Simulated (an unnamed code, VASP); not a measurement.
**Cross-check of MgF2 (Sellaite) between VASP and the unnamed code**

One calculation is typed for both programs; each brings its own data sets and cutoff. How far apart do they land?

Method: plane waves, with VASP 6.6.1 beside it; single point at PBE, in the unnamed code.

### 1. The starting structure

It takes space group P4_2/mnm (No. 136, tetragonal). Conventional cell: a = 4.625 Å, b = 4.625 Å, c = 3.052 Å, α = 90.00°, β = 90.00°, γ = 90.00°. Mg has 6 F at 1.98 to 2.00 Å nearest. F has 3 Mg at 1.98 to 2.00 Å nearest. Farther neighbours and most contacts between anions are not listed.

As a file:

```cif
data_structure
_symmetry_space_group_name_H-M 'P4_2/mnm'
_symmetry_Int_Tables_number 136
_cell_length_a 4.6250
_cell_length_b 4.6250
_cell_length_c 3.0520
_cell_angle_alpha 90.000
_cell_angle_beta 90.000
_cell_angle_gamma 90.000
_cell_volume 65.28
loop_
_atom_site_label
_atom_site_type_symbol
_atom_site_symmetry_multiplicity
_atom_site_Wyckoff_symbol
_atom_site_fract_x
_atom_site_fract_y
_atom_site_fract_z
_atom_site_occupancy
Mg1 Mg 2 a 0.50000 0.50000 0.50000 1
F1 F 4 f 0.80300 0.19700 0.50000 1
```

### 2. VASP: single point, PBE

A single point gives forces, pressure and levels at one fixed geometry, so differences don't come from the geometry; what else differs is listed under the comparison.

Lines of VASP's logs that name or quote its potential files are left out.

The input, INCAR:

```
SYSTEM = MgF2
PREC = Accurate
ENCUT = 520
EDIFF = 1E-07
NELM = 100
ISMEAR = 0
SIGMA = 0.01
LREAL = .FALSE.
ALGO = Normal
GGA = PE
NBANDS = 22
LORBIT = 11
LWAVE = .FALSE.
LCHARG = .FALSE.
KPAR = 2
```

The input, POSCAR:

```
MgF2
1.0
    4.6250000000      0.0000000000      0.0000000000
    0.0000000000      4.6250000000      0.0000000000
    0.0000000000      0.0000000000      3.0520000000
Mg F
2 4
Direct
    0.5000000000      0.5000000000      0.5000000000
    0.0000000000      0.0000000000      0.0000000000
    0.8030000000      0.1970000000      0.5000000000
    0.6970000000      0.6970000000      0.0000000000
    0.1970000000      0.8030000000      0.5000000000
    0.3030000000      0.3030000000      0.0000000000
```

The input, KPOINTS:

```
Automatic mesh
0
Gamma
4 4 6
0 0 0
```

The projector-augmented-wave data sets are Mg and F (PBE family, release 64).

The run is started by

```bash
$ mpirun -np 2 vasp_std
```

Numbers of over 12 decimals in the logs are rounded to 6 here.

Log:

```text
[banner, memory and clock lines left out]
running    2 mpi-ranks, on    1 nodes
 distrk:  each k-point on    1 cores,    2 groups
 distr:  one band on    1 cores,    1 groups

 POSCAR found type information on POSCAR MgF
 POSCAR found :  2 types and       6 ions
 LDA part: xc-table for (Slater+PW92), standard interpolation
 POSCAR, INCAR and KPOINTS ok, starting setup
 FFT: planning ... GRIDC
 FFT: planning ... GRID_SOFT
 FFT: planning ... GRID
 WAVECAR not read
 entering main loop
       N       E                     dE             d eps       ncg     rms          rms(c)
DAV:   1     0.187090269891E+03    0.18709E+03   -0.17840E+04  1080   0.135E+03
DAV:   2    -0.252999706064E+02   -0.21239E+03   -0.20494E+03  1356   0.315E+02
DAV:   3    -0.340460237377E+02   -0.87461E+01   -0.87216E+01  1290   0.645E+01
DAV:   4    -0.340969211818E+02   -0.50897E-01   -0.50895E-01  1182   0.563E+00
DAV:   5    -0.340972024417E+02   -0.28126E-03   -0.28124E-03  1284   0.415E-01    0.101E+01
DAV:   6    -0.314575921814E+02    0.26396E+01   -0.96763E+00  1212   0.233E+01    0.298E+00
DAV:   7    -0.314792261238E+02   -0.21634E-01   -0.11543E-01  1086   0.229E+00    0.190E+00
DAV:   8    -0.315095775626E+02   -0.30351E-01   -0.53767E-02  1176   0.252E+00    0.192E-01
DAV:   9    -0.315101858347E+02   -0.60827E-03   -0.35582E-03  1224   0.430E-01    0.781E-02
DAV:  10    -0.315104234845E+02   -0.23765E-03   -0.27061E-04  1182   0.145E-01    0.177E-02
DAV:  11    -0.315104224538E+02    0.10307E-05   -0.26042E-05  1254   0.413E-02    0.389E-03
DAV:  12    -0.315104230879E+02   -0.63415E-06   -0.29181E-06  1188   0.140E-02    0.305E-03
DAV:  13    -0.315104229335E+02    0.15442E-06   -0.81625E-07  1290   0.716E-03    0.562E-04
DAV:  14    -0.315104229376E+02   -0.41086E-08   -0.23285E-08   654   0.127E-03
   1 F= -.31510423E+02 E0= -.31510423E+02  d E =-.434570E-18
```

OUTCAR, selected parts (step 2):

```text
ion  position               nearest neighbor table
   1  0.500  0.500  0.500-   3 1.98   5 1.98   4 2.00   6 2.00   4 2.00   6 2.00   2 3.61   2 3.61
                             2 3.61   2 3.61   2 3.61   2 3.61   2 3.61   2 3.61
   2  0.000  0.000  0.000-   4 1.98   6 1.98   5 2.00   3 2.00   3 2.00   5 2.00   1 3.61   1 3.61
                             1 3.61   1 3.61   1 3.61   1 3.61   1 3.61   1 3.61
   3  0.803  0.197  0.500-   1 1.98   2 2.00   2 2.00
   4  0.697  0.697  0.000-   2 1.98   1 2.00   1 2.00
   5  0.197  0.803  0.500-   1 1.98   2 2.00   2 2.00
   6  0.303  0.303  0.000-   2 1.98   1 2.00   1 2.00

  LATTYP: Found a simple tetragonal cell.
 ALAT       =     4.6250000000
 C/A-ratio  =     0.6598918919

 Subroutine GETGRP returns: Found 16 space group operations
 (whereof  8 operations were pure point group operations)

The static configuration has the point symmetry D_2h.
 The point group associated with its full space group is D_4h.

 Found     24 irreducible k-points:

   k-points           NKPTS =     24   k-points in BZ     NKDIM =     24   number of bands    NBANDS=     22

   dimension x,y,z NGX =    36 NGY =   36 NGZ =   24
   dimension x,y,z NGXF=    72 NGYF=   72 NGZF=   48

   ENCUT  =  520.0 eV  38.22 Ry    6.18 a.u.   8.60  8.60  5.67*2*pi/ulx,y,z

   NELECT =      32.0000    total number of electrons

 k-points in reciprocal lattice and weights: Automatic mesh
   0.00000000  0.00000000  0.00000000       0.010
   0.25000000  0.00000000  0.00000000       0.042
   0.50000000  0.00000000  0.00000000       0.021
   0.25000000  0.25000000  0.00000000       0.042
   0.50000000  0.25000000  0.00000000       0.042
   0.50000000  0.50000000  0.00000000       0.010
   0.00000000  0.00000000  0.16666667       0.021
   0.25000000  0.00000000  0.16666667       0.083
   0.50000000  0.00000000  0.16666667       0.042
[...]
0.50000000  0.25000000  0.50000000       0.042
   0.50000000  0.50000000  0.50000000       0.010

 average (electrostatic) potential at core
       1 -37.9997       2 -37.9997       3 -77.4166       4 -77.4166       5 -77.4166
       6 -77.4166

 E-fermi :  -1.1489

 k-point     1 :       0.0000    0.0000    0.0000
  band No.  band energies     occupation
    ...
     12      -2.4353      2.00000
     13      -1.9396      2.00000
     14      -1.5288      2.00000
     15      -1.5288      2.00000
     16      -1.2060      2.00000
     17       5.8851      0.00000
     18      11.0392      0.00000
     19      11.0392      0.00000
     20      12.5186      0.00000
     21      13.2522      0.00000
    ...

 k-point     2 :       0.2500    0.0000    0.0000
  band No.  band energies     occupation
    ...
     12      -2.3639      2.00000
     13      -2.0334      2.00000
     14      -2.0129      2.00000
     15      -1.5708      2.00000
     16      -1.3521      2.00000
     17       6.6291      0.00000
     18      10.0576      0.00000
     19      11.4287      0.00000
     20      12.6698      0.00000
     21      13.8137      0.00000
    ...

 k-point     3 :       0.5000    0.0000    0.0000
  band No.  band energies     occupation
    ...
     12      -2.5876      2.00000
     13      -2.1894      2.00000
     14      -2.1894      2.00000
     15      -1.5845      2.00000
     16      -1.5845      2.00000
     17       8.2939      0.00000
     18       8.2939      0.00000
     19      12.2915      0.00000
     20      12.2915      0.00000
     21      14.3441      0.00000
    ...

  Total        1.4689354      1.4689354      1.5647398      0.0000000      0.0000000      0.0000000
  in kB       36.0500011     36.0500011     38.4011911      0.0000000      0.0000000      0.0000000
  external PRESSURE =      36.8337311 kB  Pullay stress =       0.0000000 kB

  energy-cutoff  :      520.00
  volume of cell :       65.28
      direct lattice vectors                 reciprocal lattice vectors
     4.625000000  0.000000000  0.000000000     0.216216216  0.000000000  0.000000000
     0.000000000  4.625000000  0.000000000     0.000000000  0.216216216  0.000000000
     0.000000000  0.000000000  3.052000000     0.000000000  0.000000000  0.327653997

 POSITION                                       TOTAL-FORCE (eV/Angst)
 -----------------------------------------------------------------------------------
      2.31250      2.31250      1.52600         0.000000      0.000000      0.000000
      0.00000      0.00000      0.00000         0.000000      0.000000      0.000000
      3.71387      0.91113      1.52600        -0.015334      0.015334      0.000000
      3.22363      3.22363      0.00000         0.015334      0.015334      0.000000
      0.91113      3.71387      1.52600         0.015334     -0.015334      0.000000
      1.40137      1.40137      0.00000        -0.015334     -0.015334      0.000000
 -----------------------------------------------------------------------------------
    total drift:                                0.000000     -0.000000     -0.000000

  FREE ENERGIE OF THE ION-ELECTRON SYSTEM (eV)
  ---------------------------------------------------
  free  energy   TOTEN  =       -31.5104229376 eV

  energy  without entropy=      -31.5104229376  energy(sigma->0) =      -31.51042294

 total charge
# of ion       s       p       d       tot
------------------------------------------
    1        0.125   0.158   0.077   0.360
    2        0.125   0.158   0.077   0.360
    3        1.731   4.432   0.000   6.164
    4        1.731   4.432   0.000   6.164
    5        1.731   4.432   0.000   6.164
    6        1.731   4.432   0.000   6.164
--------------------------------------------------
tot          7.174  18.046   0.155  25.375

[... 3 further parts left out ...]
```

The gap is read on the k-mesh alone, so it is an upper bound where the band edges lie off the mesh.

### 3. The unnamed code: single point, PBE

The unnamed code runs on its default PAW (the set named soft_2) files.

The same cell, functional, mesh and smearing now go to the unnamed code, which takes its cutoff from its data sets.

The input, input.yaml:

```yaml
crystal:
  lattice:
    - [4.625, 0.0, 0.0]
    - [0.0, 4.625, 0.0]
    - [0.0, 0.0, 3.052]
  atoms:
    - { symbol: Mg, position: [0.5, 0.5, 0.5] }
    - { symbol: Mg, position: [0.0, 0.0, 0.0] }
    - { symbol: F, position: [0.803, 0.197, 0.5] }
    - { symbol: F, position: [0.697, 0.697, 0.0] }
    - { symbol: F, position: [0.197, 0.803, 0.5] }
    - { symbol: F, position: [0.303, 0.303, 0.0] }
hamiltonian:
  xc: pbe
  pseudopotentials: { kind: paw }
kpoints:
  mp_grid: { grid: [4, 4, 6] }
scf:
  occupations: { method: gaussian, width: 0.01 }
  n_extra_bands: 5
output:
  forces: true
  stress: true
  eigenvalues: true
  write_density: true
  write_potential: true
  elf: true
  volumetric_format: npy
```

The run is started by

```bash
$ dft run input.yaml --threads 4 --pin off --max-ram 9216MiB --backend cpu --events-out ev --progress --plain --runs-dir out
```

Log:

```text
scf.n_extra_bands = 5 over 24 filled bands (N_el = 48.0): the run solves 29 bands
Engine: dft, x86_64-unknown-linux-gnu
Pseudopotentials: kind: paw
Pseudopotential: Mg, paw, valence charge 10, recommended cutoff 420 eV (normal), Mg.paw
Pseudopotential: F, paw, valence charge 7, recommended cutoff 420 eV (normal), F.paw
Functional definition: PBE
  parameter kappa = 0.804
  parameter beta = 0.066725
  exchange = pbe_x(kappa = kappa, mu = beta*pi^2/3)
  correlation = pbe_c(beta = beta)
Crystal: 6 atoms, lattice volume = 65.284 Å³
Basis set: ecut = 420 eV, 1259 PW (Γ), exchange–correlation on 64×64×48 points (8 copies of the dense FFT grid, shifted against one another)
Bands: 29, of which v1, the nominal top of the filled ones, is band 24 counted from 1 (23 counted from 0)
Symmetry: 16 space group operations
Space group: P42/mnm (ITA 136), of the structure as read, at distance tolerance 4.0e-5 Å
k-points: 24 of 96
Non-local potential: Mg, projectors of the file, l = 0: 3, l = 1: 2, l = 2: 1
Non-local potential: F, projectors of the file, l = 0: 2, l = 1: 2, l = 2: 1
PAW form: soft (Blöchl's): semilocal exchange-correlation on the pseudo side does not see the compensation charge
PAW one-centre angular grid: Mg, 110 points (default); XC on 64 Gauss nodes
PAW one-centre angular grid: F, 110 points (default); XC on 64 Gauss nodes
Initial density: superposition of atomic densities (neutral atoms: chi_scale 0, normalization atom), corrected by the library's trained network
Initial wavefunctions: pseudopotential atomic-orbital guess
Functional: x = pbe(κ = 0.804, μ = 0.219515), c = pbe(β = 0.066725)
SCF iter   1: F=—  HF=-7091.070055 eV  |F-HF|=—  |Δ(HF+E_count)|=         —  Δρ=6.91e-4  dr2=1.89e-4  ethr=1.77e-3  ⟨swp⟩=6.3  Hψ=3170  notcnv=0
preconditioner: auto → Resta (q_TF=auto, 2.592 Å⁻¹)  ε∞=2.8  [insulator: Δε(μ)=7.128 eV  Ē_g=19.290 eV  σ=0.010 eV  W_gap=1.00  n_scr=18 (ndim 8)  ℏωp=26.0 eV  f_vac=0.092  D(μ)=0.00/eV (n_scr^D=0)  ε∞_Penn≈2.8]
SCF iter   2: F=—  HF=-7091.070041 eV  |F-HF|=—  |Δ(HF+E_count)|=   1.40e-5  Δρ=3.92e-4  dr2=7.72e-5  ethr=3.93e-7  ⟨swp⟩=2.4  Hψ=1587  notcnv=0  defer=24
SCF iter   3: F=—  HF=-7091.070246 eV  |F-HF|=—  |Δ(HF+E_count)|=   2.04e-4  Δρ=1.86e-4  dr2=1.67e-5  ethr=1.61e-7  ⟨swp⟩=2.0  Hψ=1344  notcnv=0  defer=24
SCF iter   4: F=—  HF=-7091.070242 eV  |F-HF|=—  |Δ(HF+E_count)|=   3.18e-6  Δρ=4.72e-5  dr2=1.01e-6  ethr=3.48e-8  ⟨swp⟩=2.9  Hψ=1162  notcnv=0  defer=24
SCF iter   5: F=—  HF=-7091.070243 eV  |F-HF|=—  |Δ(HF+E_count)|=   6.92e-7  Δρ=2.68e-5  dr2=2.71e-7  ethr=2.11e-9  ⟨swp⟩=2.0  Hψ=1168  notcnv=0  defer=24
SCF iter   6: F=-7091.070244 eV  HF=-7091.070244 eV  |F-HF|=1.21e-9  |Δ(HF+E_count)|=   4.14e-7  Δρ=6.28e-6  dr2=1.16e-8  ethr=2.08e-10  ⟨swp⟩=11.1  Hψ=4955  notcnv=0
SCF 1 converged in 6 iterations: F = -7091.070244 eV  dr2 = 1.16e-8
  greatest PAW one-centre occupation: 1.000 electrons in one spin orbital (limit 2), on the Mg atom at site 1 (counted from 0), in its partial waves of l = 0
SCF converged after 6 iterations
Free energy (F): -7091.070244 eV
Harris-Foulkes:  -7091.070244 eV  (|F-HF|=1.21e-9)
Internal energy: -7091.070244 eV  (E = F + TS)
E sigma→0 (E₀):  -7091.070244 eV
Fermi energy:    6.006787 eV
--- Per-component energies (eV) ---
  E_band       = -818.076350
  E_kinetic    = 987.641030
  E_local      = -5308.385215  (includes V_loc(G=0)·N_el)
  E_nonlocal   = 483.940034
  E_hartree    = 1914.118806
  E_xc         = -380.941298
  E_vxc        = -488.810632  (∫ρ·V_xc dr)
  E_paw        = -1387.887126  (= ΣΔE_a)
  E_vpaw       = -320.713354  (= ΣTr[D̂ρ^β])
  E_aug_tail   = 0.008348  (compensation charges beyond the density's cutoff)
  E_ewald      = -3399.564823
  E_smearing   = -0.000000  (= −TS)
  E_closure    = -0.000000  (closes the sum)
  Σ components = -7091.070244   (vs F -7091.070244, Δ=0.00e0)
--- Forces (eV/Å), atoms counted from 1 ---
  atom   1  Mg     0.00000000     0.00000000     0.00000000
  atom   2  Mg     0.00000000    -0.00000000     0.00000000
  atom   3  F     -0.01658366     0.01658366     0.00000000
  atom   4  F      0.01658366     0.01658366     0.00000000
  atom   5  F      0.01658366    -0.01658366     0.00000000
  atom   6  F     -0.01658366    -0.01658366     0.00000000
  max |Σ_I F_I| component: 3.47e-18 eV/Å
--- Stress (GPa, compression-positive) ---
        4.448159       0.000000       0.000000
        0.000000       4.448159       0.000000
        0.000000       0.000000       4.755165
  P = ⅓ Tr σ = 4.5505 GPa (45.505 kbar)
--- Band table (eV; the first three rows and the last of 24) ---
  k-point 0: bands = [... 20 lower, 1.7170, 2.1202, 2.1202, 2.4396, 9.5740, 14.7306, 14.7306, 16.2107, ... 1 higher]
  k-point 1: bands = [... 20 lower, 1.2334, 2.0290, 2.0290, 2.3049, 10.3700, 15.3337, 15.3337, 16.5080, ... 1 higher]
  k-point 2: bands = [... 20 lower, 0.8513, 1.7869, 1.7869, 1.9039, 12.1958, 16.0851, 16.6416, 16.6416, ... 1 higher]
  k-point 23: bands = [... 20 lower, 1.8323, 1.8323, 1.9617, 1.9617, 15.7852, 15.7852, 15.7921, 15.7921, ... 1 higher]
```

It took 0.64 s on 4 threads of Intel Xeon Platinum 8488C (Sapphire Rapids), shared host; peak memory 0.41 GiB; 2 s of CPU time.

The run ends at a pressure of 4.55 GPa, with forces up to 0.023 eV/Å.

### 4. Differences

Known differences besides the potentials themselves: the data sets hold 48 valence electrons in the unnamed code (default PAW (the set named soft_2) files) and 32 in VASP; the cutoff is 420 eV in the unnamed code and 520 eV in VASP; VASP leaves aspherical gradient terms in its spheres out (LASPH is not set), the unnamed code keeps them. Total energies have different zeros and are not compared.

The two programs side by side:

```csv
quantity,unnamed code,VASP,difference
pressure (GPa),4.55,3.68,+0.87
pressure without the unnamed code's Pulay correction (GPa),3.89,3.68,+0.21
gap on the k mesh (eV),7.134,7.091,+0.043
```

A gap on the mesh is an upper bound, since the band edges may lie between its points. The unnamed code's pressure holds a Pulay correction of 0.66 GPa; VASP's holds none.

### 5. Summary of results

| Property | Result |
| --- | --- |
| difference in gap on the k mesh (single point, PBE) | 0.043 eV |
| difference in pressure (single point, PBE) | 0.87 GPa |

What this shows: The difference in pressure is 0.87 GPa (single point, PBE), within the 1 GPa picked in this series as the mark of a large difference. Such differences can come from data sets, numerical settings and the points named under the comparisons, not from the functional's error against experiment.

[Lines on the potential files, build, host, timing and source positions are cut from VASP's logs without a mark.]

[Logs are printed without paths, hosts, clocks, repeated set-up lines and the standing remarks that a program may print on its own settings, such as how far it seeks lower states.]

[Hosts, paths, dates, database ids (printed as entryN), source tags and the programs' standing remarks are cut or masked in the printed files.]
